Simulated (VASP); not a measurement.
# Si (Imma) in VASP: further runs

Si is run at these levels: PBE; tasks: single point.

Program: VASP 6.6.1. These are calculated values, not measurements. Logs are shortened: lines on timing, memory, paths and dates and some standing lists are left out, and cuts for length are marked.

## Step 1: The cell of the first run

It takes space group Imma (No. 74, orthorhombic). The conventional cell has a = 3.868 Å, b = 3.868 Å, c = 5.470 Å, α = 90.00°, β = 90.00°, γ = 90.00°. Within 3.1 Å of Si (site symmetry mm2) lie 4 Si at 2.33 to 2.41 Å.

## Step 2: Single point, PBE (mode 4 frozen in at -0.036 Å and mode 5 at +0.000 Å (largest displacements))

INCAR

```
PREC = Accurate ; ENCUT = 520
EDIFF = 1E-6 ; ISMEAR = 0
SIGMA = 0.05 ; LREAL = F
LASPH = T ; NELM = 60
ALGO = Normal ; ISIF = 2
LWAVE = F ; LCHARG = F
GGA = PE ; NBANDS = 11
```

KPOINTS

```
regular mesh
0
Gamma
  8 8 8
```

POSCAR

```
Si
1.0
    0.0000000000      2.7348812168      2.7348812168
    2.7348812168      0.0000000000      2.7348812168
    2.7348812168      2.7348812168      0.0000000000
Si
2
Direct
    0.5065816387      0.4934183613      0.4934183613
    0.7434183613      0.7565816387      0.7565816387
```

Potentials or basis: VASP PAW PBE potentials, release 64 (Si).

Run with:

```console
cat potpaw_PBE.64/Si/POTCAR > POTCAR
mpirun -np 1 vasp_std > vasp.out
```

OUTCAR:

```text
PREC = Accurate
   ENCUT = 520
   EDIFF = 1E-6
   ISMEAR = 0
   LREAL = F
   LASPH = T
   NELM = 60
   ISIF = 2
   GGA = PE

 ion  position               nearest neighbor table
   1  0.507  0.493  0.493-   2 2.33   2 2.33   2 2.41   2 2.41
   2  0.743  0.757  0.757-   1 2.33   1 2.33   1 2.41   1 2.41

  LATTYP: Found a face centered cubic cell.
 ALAT       =     5.4697624336

  Lattice vectors:

 A1 = (   0.0000000000,   2.7348812168,   2.7348812168)
 A2 = (   2.7348812168,   0.0000000000,   2.7348812168)
 A3 = (   2.7348812168,   2.7348812168,   0.0000000000)

Analysis of symmetry for initial positions (statically):
=====================================================================
 Subroutine PRICEL returns:
 Original cell was already a primitive cell.

 Routine SETGRP: Setting up the symmetry group for a
 face centered cubic supercell.

 Subroutine GETGRP returns: Found  8 space group operations
 (whereof  4 operations were pure point group operations)
 out of a pool of 48 trial point group operations.

The static configuration has the point symmetry C_2v.
 The point group associated with its full space group is D_2h.

Analysis of symmetry for dynamics (positions and initial velocities):
=====================================================================
 Subroutine PRICEL returns:
 Original cell was already a primitive cell.

 Routine SETGRP: Setting up the symmetry group for a
 face centered cubic supercell.

 Subroutine GETGRP returns: Found  8 space group operations
 (whereof  4 operations were pure point group operations)
 out of a pool of 48 trial point group operations.

The dynamic configuration has the point symmetry C_2v.
 The point group associated with its full space group is D_2h.

 Subroutine INISYM returns: Found  8 space group operations
 (whereof  4 operations are pure point group operations),
 and found     1 'primitive' translations

----------------------------------------------------------------------------------------

                                     Primitive cell

  volume of cell :      40.9115

  direct lattice vectors                    reciprocal lattice vectors
     0.000000000  2.734881217  2.734881217    -0.182823297  0.182823297  0.182823297
     2.734881217  0.000000000  2.734881217     0.182823297 -0.182823297  0.182823297
     2.734881217  2.734881217  0.000000000     0.182823297  0.182823297 -0.182823297

  length of vectors
     3.867706108  3.867706108  3.867706108     0.316659239  0.316659239  0.316659239

  position of ions in fractional coordinates (direct lattice)
     0.506581639  0.493418361  0.493418361
     0.743418361  0.756581639  0.756581639

  ion indices of the primitive-cell ions
   primitive index   ion index
                 1           1
                 2           2

----------------------------------------------------------------------------------------

 KPOINTS: regular mesh

Automatic generation of k-mesh.
 Grid dimensions read from file:
 generate k-points for:    8    8    8

 Generating k-lattice:

  Cartesian coordinates                     Fractional coordinates (reciprocal lattice)
    -0.022852912  0.022852912  0.022852912     0.125000000  0.000000000  0.000000000
     0.022852912 -0.022852912  0.022852912     0.000000000  0.125000000  0.000000000
     0.022852912  0.022852912 -0.022852912     0.000000000  0.000000000  0.125000000

  Length of vectors
     0.039582405  0.039582405  0.039582405

  Shift w.r.t. Gamma in fractional coordinates (k-lattice)
     0.000000000  0.000000000  0.000000000

 Subroutine IBZKPT returns following result:
 ===========================================

 Found     95 irreducible k-points:

 Following reciprocal coordinates:
            Coordinates               Weight
  0.000000  0.000000  0.000000      1.000000
  0.125000  0.000000  0.000000      4.000000
  0.000000  0.125000  0.000000      4.000000
  0.250000  0.000000  0.000000      4.000000
  0.000000  0.250000  0.000000      4.000000
  0.375000  0.000000  0.000000      4.000000
[... 16 lines left out ...]
  0.375000 -0.125000 -0.125000      4.000000
 -0.375000  0.125000  0.000000      8.000000
 [... further k-points ...]
   k-points           NKPTS =     95   k-points in BZ     NKDIM =     95   number of bands    NBANDS=     11
   number of dos      NEDOS =    301   number of ions     NIONS =      2
   total plane-waves  NPLWV =  27000
   dimension x,y,z NGX =    30 NGY =   30 NGZ =   30
   dimension x,y,z NGXF=    60 NGYF=   60 NGZF=   60
   ions per type =               2
   NGX,Y,Z   is equivalent  to a cutoff of  12.89, 12.89, 12.89 a.u.
   NGXF,Y,Z  is equivalent  to a cutoff of  25.79, 25.79, 25.79 a.u.
 SYSTEM =  unknown system
   PREC   = accura    normal or accurate (medium, high low for compatibility)
   ISTART =      0    job   : 0-new  1-cont  2-samecut
   ICHARG =      2    charge: 1-file 2-atom 10-const
   ISPIN  =      1    spin polarized calculation?
   LNONCOLLINEAR =      F non collinear calculations
   LSORBIT =      F    spin-orbit coupling
   LASPH  =      T    aspherical Exc in radial PAW
   ENCUT  =  520.0 eV  38.22 Ry    6.18 a.u.   7.19  7.19  7.19*2*pi/ulx,y,z
   NELM   =     60;   NELMIN=  2; NELMDL= -5     # of ELM steps
   EDIFF  = 0.1E-05   stopping-criterion for ELM
   LREAL  =      F    real-space projection
   EDIFFG = 0.1E-04   stopping-criterion for IOM
   NSW    =      0    number of steps for IOM
   IBRION =     -1    ionic relax: 0-MD 1-quasi-New 2-CG
   NFREE  =      0    steps in history (QN), initial steepest desc. (CG)
   ISIF   =      2    stress and relaxation
   ISYM   =      2    0-nonsym 1-usesym 2-fastsym
   POTIM  = 0.5000    time-step for ionic-motion
   TEBEG  =    0.0;   TEEND  =   0.0 temperature during run
   PSTRESS=    0.0 pullay stress
   NELECT =       8.0000    total number of electrons
   NUPDOWN=      -1.0000    fix difference up-down
   EMIN   =  10.00;   EMAX   =-10.00  energy-range for DOS
   EFERMI =   0.00;   METHOD = LEGACY
   ISMEAR =     0;   SIGMA  =   0.05  broadening in eV -4-tet -1-fermi 0-gaus
   EFERMI_NEDOS =   21; number of points for ismear=-14 and -15
   IALGO  =     38    algorithm
   IMIX   =      4    mixing-type and parameters
     AMIX     =   0.40;   BMIX     =  1.00
     AMIX_MAG =   1.60;   BMIX_MAG =  1.00
  volume/ion in A,a.u.               =      20.46       138.04
  Fermi-wavevector in a.u.,A,eV,Ry     =   0.950218  1.795651 12.284881  0.902913
  Thomas-Fermi vector in A             =   2.078574
   LORBIT       =      0    0 simple, 1 ext, 2 COOP (PROOUT), +10 PAW based schemes
   GGA     = PE    functional components
   LHFCALC =     F    Hartree Fock is set to
   AEXX    =    0.0000 exact exchange contribution
   IVDW    =     0    specifies the selected vdW correction
   LEPSILON=     F    determine dielectric tensor
   LRPA    =     F    only Hartree local field effects (RPA)
 non-spin polarized calculation
 Gauss-broadening in eV      SIGMA  =   0.05
  energy-cutoff  :      520.00
  volume of cell :       40.91
 maximum number of plane-waves:      1124
 NGX is ok and might be reduce to    30
   NGX = 15   NGY = 15   NGZ = 15

 number of electron       8.0000000 magnetization

 Free energy of the ion-electron system (eV)
  ---------------------------------------------------
  ext. energy  EPLUGINS =         0.00000000
  ---------------------------------------------------
  free energy    TOTEN  =       -10.81236141 eV

  energy without entropy =      -10.81236083  energy(sigma->0) =      -10.81236112

 E-fermi :   6.0709     XC(G=0):  -9.3252

 val. band max:        5.9561953426   @ k =   0.0000   0.0000   0.0000
 cond. band min:       6.1857602541   @ k =   0.0000   0.5000   0.5000
 fundamental gap:      0.2295649115
 Fermi energy:         6.0708661431

 k-point     1 :       0.0000    0.0000    0.0000
  band No.  band energies     occupation
      1      -6.2053      2.00000
      2       5.2683      2.00000
      3       5.6242      2.00000
      4       5.9562      1.99882
      5       7.9613      0.00000
      6       8.1472      0.00000
      7       8.3704      0.00000
      8       8.7328      0.00000
      9      13.3110      0.00000
     10      13.3437      0.00000
     11      13.4702      0.00000

 k-point     2 :       0.1250    0.0000    0.0000
  band No.  band energies     occupation
      1      -6.0076      2.00000
      2       4.1525      2.00000
      3       5.0313      2.00000
      4       5.4689      2.00000
      5       7.9545      0.00000
      6       8.4621      0.00000
      7       8.7483      0.00000
      8      10.1775      0.00000
      9      12.8666      0.00000
     10      12.9072      0.00000
     11      14.2682      0.00000

 k-point     3 :       0.0000    0.1250    0.0000
  band No.  band energies     occupation
      1      -6.0027      2.00000
      2       3.8560      2.00000
      3       5.2346      2.00000
      4       5.6135      2.00000
      5       8.1199      0.00000
      6       8.4273      0.00000
      7       8.6925      0.00000
      8      10.0982      0.00000
      9      12.8096      0.00000
     10      12.8139      0.00000
     11      14.2428      0.00000

 k-point     4 :       0.2500    0.0000    0.0000
  band No.  band energies     occupation
      1      -5.4335      2.00000
      2       1.8420      2.00000
      3       4.6146      2.00000
      4       5.0068      2.00000
      5       7.4978      0.00000
      6       8.8635      0.00000
      7       9.2450      0.00000
      8      12.3907      0.00000
      9      12.8215      0.00000
     10      12.9677      0.00000
     11      14.5202      0.00000

 k-point     5 :       0.0000    0.2500    0.0000
  band No.  band energies     occupation
      1      -5.4099      2.00000
      2       1.5983      2.00000
      3       4.7518      2.00000
      4       5.1028      2.00000
      5       7.6249      0.00000
      6       8.9602      0.00000
      7       9.3305      0.00000
      8      12.2886      0.00000
      9      12.6566      0.00000
     10      12.7643      0.00000
     11      14.5388      0.00000
[... 211 lines left out ...]
 k-point    21 :       0.0000    0.5000    0.1250
  band No.  band energies     occupation
      1      -3.7729      2.00000
      2      -1.2043      2.00000
      3       3.2755      2.00000
      4       4.2608      2.00000
      5       7.8870      0.00000
      6       9.2299      0.00000
      7       9.5841      0.00000
      8      12.7713      0.00000
      9      14.6235      0.00000
     10      15.9307      0.00000
     11      16.8044      0.00000

 k-point    22 :       0.1250    0.0000    0.5000
  band No.  band energies     occupation
      1      -3.7689      2.00000
      2      -1.2222      2.00000
      3       3.4627      2.00000
      4       4.0816      2.00000
      5       7.7811      0.00000
      6       9.0777      0.00000
      7       9.8925      0.00000
      8      12.9091      0.00000
      9      14.4953      0.00000
     10      15.8851      0.00000
     11      16.8692      0.00000

 k-point    23 :       0.3750   -0.1250   -0.1250
  band No.  band energies     occupation
      1      -3.9145      2.00000
      2      -0.8862      2.00000
      3       3.4683      2.00000
      4       3.8839      2.00000
      5       7.6383      0.00000
      6       8.9778      0.00000
      7       9.8176      0.00000
      8      13.0389      0.00000
      9      14.4813      0.00000
     10      16.1023      0.00000
     11      17.0532      0.00000

 k-point    24 :      -0.3750    0.1250    0.0000
  band No.  band energies     occupation
      1      -4.1283      2.00000
      2      -0.5449      2.00000
      3       3.0639      2.00000
      4       4.4245      2.00000
      5       7.8838      0.00000
      6       9.0920      0.00000
      7       9.4290      0.00000
      8      13.4212      0.00000
      9      13.8170      0.00000
     10      14.8462      0.00000
     11      16.5796      0.00000

 [... further k-points ...]
[... 5 lines left out ...]
  --------------------------------------------------------------------------------------
  -------------------------------------------------------------------------------------
  Total       -0.0213168      0.0579737      0.0579737      0.0000000     -0.6479061      0.0000000
  in kB       -0.8348105      2.2703659      2.2703659      0.0000000    -25.3733166      0.0000000
  external PRESSURE =       1.2353071 kB  Pullay stress =       0.0000000 kB

 VOLUME and BASIS-vectors are now :
 -----------------------------------------------------------------------------
  energy-cutoff  :      520.00
  volume of cell :       40.91
      direct lattice vectors                 reciprocal lattice vectors
     0.000000000  2.734881217  2.734881217    -0.182823297  0.182823297  0.182823297
     2.734881217  0.000000000  2.734881217     0.182823297 -0.182823297  0.182823297
     2.734881217  2.734881217  0.000000000     0.182823297  0.182823297 -0.182823297

 POSITION                                       TOTAL-FORCE (eV/Angst)
 -----------------------------------------------------------------------------------
      2.69888      2.73488      2.73488         0.934549      0.000000      0.000000
      4.13832      4.10232      4.10232        -0.934549      0.000000      0.000000
 -----------------------------------------------------------------------------------
    total drift:                               -0.000000      0.000000      0.000000

  FREE ENERGIE OF THE ION-ELECTRON SYSTEM (eV)
  ---------------------------------------------------
  free  energy   TOTEN  =       -10.8123614058 eV

  energy  without entropy=      -10.8123608307  energy(sigma->0) =      -10.81236112
```

It took 16 s on 1 thread of Intel Xeon 6975P-C (Granite Rapids), shared host; peak memory 0.17 GiB.

What came out:

- Free energy: -10.8124 eV
- Pressure: 0.1 GPa
- Largest force: 0.935 eV/Å
- Band gap on the k mesh: 0.23 eV, indirect (least direct gap 2.01 eV)

Forces on the atoms (eV/Å):
```
Si   0.935  0.000  0.000
Si  -0.935  0.000  0.000
```

Stress tensor (GPa, compression positive):
```
-0.08  0.00  0.00
 0.00  0.23 -2.54
 0.00 -2.54  0.23
```

Levels at points of the mesh, in eV from the valence-band top:
| k point | band 1 | band 2 | band 3 | band 4 | band 5 | band 6 | band 7 | band 8 | band 9 |
| --- | --- | --- | --- | --- | --- | --- | --- | --- | --- |
| (0.00, 0.00, 0.00) | -12.16 | -0.69 | -0.33 | 0.00 | 2.01 | 2.19 | 2.41 | 2.78 | 7.35 |
| (0.50, 0.00, 0.00) | -9.97 | -7.04 | -1.75 | -1.37 | 1.06 | 2.72 | 3.15 | 7.28 | 10.29 |
| (0.00, 0.50, 0.00) | -9.80 | -7.39 | -1.65 | -1.31 | 1.17 | 2.85 | 3.29 | 7.41 | 9.98 |
| (0.50, 0.50, 0.00) | -8.10 | -8.10 | -3.13 | -3.13 | 0.40 | 0.40 | 9.60 | 9.60 | 10.50 |
| (0.00, 0.50, 0.50) | -8.32 | -7.86 | -3.27 | -3.02 | 0.23 | 0.58 | 9.52 | 9.64 | 10.55 |

Caveat: the cell differs from its parent crystal (mode 4 frozen in at -0.036 Å and mode 5 at +0.000 Å (largest displacements)).

## Step 3: Single point, PBE (mode 4 frozen in at -0.012 Å and mode 5 at +0.000 Å (largest displacements))

INCAR

```
SYSTEM = Si
PREC     = Accurate       ! precision mode
ENCUT    = 520            ! plane-wave cutoff, eV
EDIFF    = 1E-7           ! SCF threshold, eV
ISMEAR   = 0              ! smearing method
SIGMA    = 0.05           ! smearing width, eV
LREAL    = .False.        ! projectors in reciprocal space
LASPH    = .True.         ! aspherical terms in the spheres
NELM     = 80             ! most SCF steps
ALGO     = Normal         ! electronic algorithm
ISIF     = 2              ! what is computed and relaxed
LWAVE    = .False.        ! write WAVECAR
LCHARG   = .False.        ! write CHGCAR
GGA      = PE             ! functional
NBANDS   = 11             ! bands
```

KPOINTS

```
Automatic mesh
0
Gamma
  8 8 8
  0 0 0
```

POSCAR

```
Si
1.0
    0.0000000000      2.7348812168      2.7348812168
    2.7348812168      0.0000000000      2.7348812168
    2.7348812168      2.7348812168      0.0000000000
Si
2
Direct
    0.5021938796      0.4978061204      0.4978061204
    0.7478061204      0.7521938796      0.7521938796
```

Potentials or basis: VASP PAW PBE potentials, release 64 (Si).

Run with:

```console
cat potpaw_PBE.64/Si/POTCAR > POTCAR
mpirun -np 1 vasp_std > vasp.out
```

Wall time 18 s (1 thread of Intel Xeon 6975P-C (Granite Rapids), shared host); peak memory 0.17 GiB.

It converged, with:

| Quantity | Value |
| --- | --- |
| Free energy | -10.8423 eV |
| Pressure | 0.0 GPa |
| Largest force | 0.313 eV/Å |
| Band gap on the k mesh | 0.53 eV, indirect (least direct gap 2.37 eV) |

Forces on the atoms (eV/Å):
```
Si   0.313  0.000  0.000
Si  -0.313  0.000  0.000
```

Stress tensor (GPa, compression positive):
```
-0.06  0.00  0.00
 0.00 -0.02 -0.84
 0.00 -0.84 -0.02
```

Levels at points of the mesh, in eV from the valence-band top:
| k point | band 1 | band 2 | band 3 | band 4 | band 5 | band 6 | band 7 | band 8 | band 9 |
| --- | --- | --- | --- | --- | --- | --- | --- | --- | --- |
| (0.00, 0.00, 0.00) | -11.93 | -0.23 | -0.11 | 0.00 | 2.37 | 2.44 | 2.51 | 3.01 | 7.59 |
| (0.50, 0.00, 0.00) | -9.68 | -6.92 | -1.37 | -1.24 | 1.33 | 3.14 | 3.28 | 7.56 | 10.43 |
| (0.00, 0.50, 0.00) | -9.62 | -7.04 | -1.34 | -1.22 | 1.37 | 3.18 | 3.33 | 7.61 | 10.32 |
| (0.50, 0.50, 0.00) | -7.86 | -7.86 | -2.91 | -2.91 | 0.64 | 0.64 | 9.82 | 9.82 | 10.78 |
| (0.00, 0.50, 0.50) | -7.94 | -7.78 | -2.95 | -2.87 | 0.58 | 0.70 | 9.80 | 9.84 | 10.78 |

Caveat: the cell differs from its parent crystal (mode 4 frozen in at -0.012 Å and mode 5 at +0.000 Å (largest displacements)).
